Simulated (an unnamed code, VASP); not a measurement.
# CsBr in two plane-wave programs, part 2 of 2

Aim: how closely do two programs agree when they are given the same cell, functional and k mesh? The cell is taken from a series of VASP runs on this material, whose earlier steps may have relaxed, scaled or displaced it; both programs get it as it stands.

VASP 6.6.1 and the unnamed code.

So far: Starting point; VASP: relaxation of cell and atoms, PBEsol; the unnamed code: relaxation of cell and atoms, PBEsol.

## (4) Differences

Known differences besides the potentials themselves: both relaxations stop at a tolerance, which leaves soft axes loose, and VASP keeps its plane-wave basis; the cutoff is 420 eV in the unnamed code and 450 eV in VASP; the unnamed code makes its cores anew for this functional, VASP keeps those of its PBE data sets; VASP leaves aspherical gradient terms in its spheres out (LASPH is not set), the unnamed code keeps them; the unnamed code adds a Pulay correction to the stress that steers its cell, VASP none. Total energies have different zeros and are not compared.

Compared:

```
                                         quantity  unnamed  VASP  difference
                                      volume (Å³)   76.50  76.61     -0.15 %
edge a after relaxation, in the typed setting (Å)   4.245  4.247     -0.05 %
```

The walks stopped with -0.03 GPa left in the unnamed code and -0.01 GPa in VASP; each walk ends within a tolerance, so the volume difference is uncertain by about these residues over the bulk modulus, most in soft cells.

## (5) the unnamed code: relaxation of cell and atoms, PBEsol with D3(BJ)

The relaxed volume is the usual yardstick between codes: its relative difference is about their pressure difference at one cell divided by the bulk modulus. The cell compared in this pair holds 71.70 Å³, against 76.61 Å³ for the pair before.

The cell is taken from a series of VASP runs on this material, whose earlier steps may have relaxed, scaled or displaced it; both programs get it as it stands.

The input, input.yaml:

```yaml
crystal:
  lattice:
    - [4.154300824, 0.0, 0.0]
    - [0.0, 4.154300824, 0.0]
    - [0.0, 0.0, 4.154300824]
  atoms:
    - { symbol: Cs, position: [0.0, 0.0, 0.0] }
    - { symbol: Br, position: [0.5, 0.5, 0.5] }
hamiltonian:
  xc: pbesol
  pseudopotentials: { kind: paw }
  dispersion: d3bj
kpoints:
  mp_grid: { grid: [6, 6, 6] }
scf:
  occupations: { method: gaussian, width: 0.03 }
relax:
  f_tol: 0.01
  max_steps: 60
  cell: { stress_tol: 0.05 }
output:
  forces: true
  stress: true
```

Command:

```console
$ dft run input.yaml --threads 4 --pin off --max-ram 9216MiB --backend cpu --events-out ev --progress --plain --runs-dir out
```

Numbers of over 12 decimals in the logs are rounded to 6 here.

The log of the run:

```text
[...]
Crystal: 2 atoms, lattice volume = 71.696 Å³
Basis set: ecut = 420 eV, 1365 PW (Γ), exchange–correlation on 60×60×60 points (8 copies of the dense FFT grid, shifted against one another)
Bands: 12, of which v1, the nominal top of the filled ones, is band 8 counted from 1 (7 counted from 0)
Symmetry: 48 space group operations
[...]
k-points: 20 of 216
[...]
-0.038810       0.000000      -0.000000
        0.000000      -0.038810       0.000000
       -0.000000       0.000000      -0.038810
  P = ⅓ Tr σ = -0.0388 GPa (-0.388 kbar)
--- Relaxed structure (2 steps of the walk, 2 accepted, 1 SCFs on fresh bases) ---
[...]
cell:  # Å, volume = 71.5550 Å³
    - [4.151578, 0, 0]
    - [0, 4.151578, 0]
    - [0, 0, 4.151578]
  atoms:
    - { symbol: Cs, position: [0, 0, 0] }
    - { symbol: Br, position: [0.5, 0.5, 0.5] }
[key lines of the parts left out:]
SCF converged after 4 iterations
Free energy (F): -8326.342044 eV
Fermi energy:    6.183346 eV
```

The job ended after 0.98 s (4 threads of Arm Neoverse V2, shared host; peak memory 0.34 GiB).

## (6) VASP: relaxation of cell and atoms, PBEsol with D3(BJ)

The same cell, functional, mesh and smearing now go to VASP, with its own data sets and cutoff.

The input, INCAR:

```
SYSTEM = CsBr
PREC = Accurate
ENCUT = 450
EDIFF = 1E-06
NELM = 100
ISMEAR = 0
SIGMA = 0.03
LREAL = .FALSE.
ALGO = Normal
GGA = PS
IVDW = 12
NBANDS = 14
LORBIT = 11
LWAVE = .FALSE.
LCHARG = .FALSE.
KPAR = 4
IBRION = 2
NSW = 50
ISIF = 3
EDIFFG = -0.006
```

The input, POSCAR:

```
CsBr
1.0
    4.1543008240      0.0000000000      0.0000000000
    0.0000000000      4.1543008240      0.0000000000
    0.0000000000      0.0000000000      4.1543008240
Cs Br
1 1
Direct
    0.0000000000      0.0000000000      0.0000000000
    0.5000000000      0.5000000000      0.5000000000
```

The input, KPOINTS:

```
Automatic mesh
0
Gamma
6 6 6
0 0 0
```

The projector-augmented-wave data sets are Cs_sv and Br (PBE family, release 64).

Command:

```console
$ mpirun -np 4 vasp_std
```

The log of the run:

```text
[banner, memory and clock lines left out]
running    4 mpi-ranks, on    1 nodes
[...]
[... a notice as in an earlier step ...]

 LDA part: xc-table for (Slater+PW92), standard interpolation
 POSCAR, INCAR and KPOINTS ok, starting setup
[...]
entering main loop
       N       E                     dE             d eps       ncg     rms          rms(c)
DAV:   1     0.841615338493E+02    0.84162E+02   -0.62127E+03   560   0.873E+02
DAV:   2    -0.647268698813E+00   -0.84809E+02   -0.78062E+02   774   0.160E+02
DAV:   3    -0.651282598902E+01   -0.58656E+01   -0.58428E+01   722   0.468E+01
DAV:   4    -0.655704836980E+01   -0.44222E-01   -0.44214E-01   656   0.480E+00
[...]
DAV:  11    -0.632859936541E+01   -0.26389E-05   -0.31159E-05   668   0.346E-02    0.656E-03
DAV:  12    -0.632859795463E+01    0.14108E-05   -0.34751E-06   674   0.125E-02    0.210E-03
DAV:  13    -0.632859800673E+01   -0.52094E-07   -0.49483E-07   328   0.396E-03
   1 F= -.68551946E+01 E0= -.68551946E+01  d E =-.685519E+01
[...]
reached required accuracy - stopping structural energy minimisation
```

Hardware: 4 MPI ranks of Intel Xeon 6975P-C (Granite Rapids), shared host.

Parts of OUTCAR (step 6):

```text
 Edisp (eV)   -0.52660

  Total       0.00013     0.00013     0.00013     0.00000    -0.00000     0.00000
  in kB       0.00292     0.00292     0.00292     0.00000    -0.00000     0.00000
  external pressure =        0.00 kB  Pullay stress =        0.00 kB

 POSITION                                       TOTAL-FORCE (eV/Angst)
 -----------------------------------------------------------------------------------
      0.00000      0.00000      0.00000         0.000000      0.000000      0.000000
      2.07715      2.07715      2.07715         0.000000      0.000000      0.000000
 -----------------------------------------------------------------------------------
    total drift:                                0.000000      0.000000     -0.000000

  FREE ENERGIE OF THE ION-ELECTRON SYSTEM (eV)
  ---------------------------------------------------
  free  energy   TOTEN  =        -6.8551945946 eV

  energy  without entropy=       -6.8551945946  energy(sigma->0) =       -6.85519459

[... 2 parts as in an earlier step ...]

[... 2 further parts left out ...]
[key lines of the parts left out:]
E-fermi :   0.3152
```

## (7) Differences

Both answers:

```
                                         quantity  unnamed  VASP  difference
                                      volume (Å³)   71.55  71.70     -0.20 %
edge a after relaxation, in the typed setting (Å)   4.152  4.154     -0.06 %
```

The walks stopped with -0.04 GPa left in the unnamed code and 0.00 GPa in VASP; each walk ends within a tolerance, so the volume difference is uncertain by about these residues over the bulk modulus, most in soft cells.

## (8) Summary of results

- difference in volume (relaxation of cell and atoms, PBEsol): -0.15 %
- difference in volume (relaxation of cell and atoms, PBEsol with D3(BJ)): -0.20 %

**Reading.** The difference in volume is -0.20 % (relaxation of cell and atoms, PBEsol with D3(BJ)), within the 1.2 % picked in this series as the mark of a large difference, as far as the stopping tolerances let one tell. Such differences can come from data sets, numerical settings and the points named under the comparisons, not from the functional's error against experiment.

[Lines on the potential files, build, host, timing and source positions are cut from VASP's logs without a mark.]

[Logs are printed without paths, hosts, clocks, repeated set-up lines and the standing remarks that a program may print on its own settings, such as how far it seeks lower states.]

[Hosts, paths, dates, database ids (printed as entryN), source tags and the programs' standing remarks are cut or masked in the printed files.]
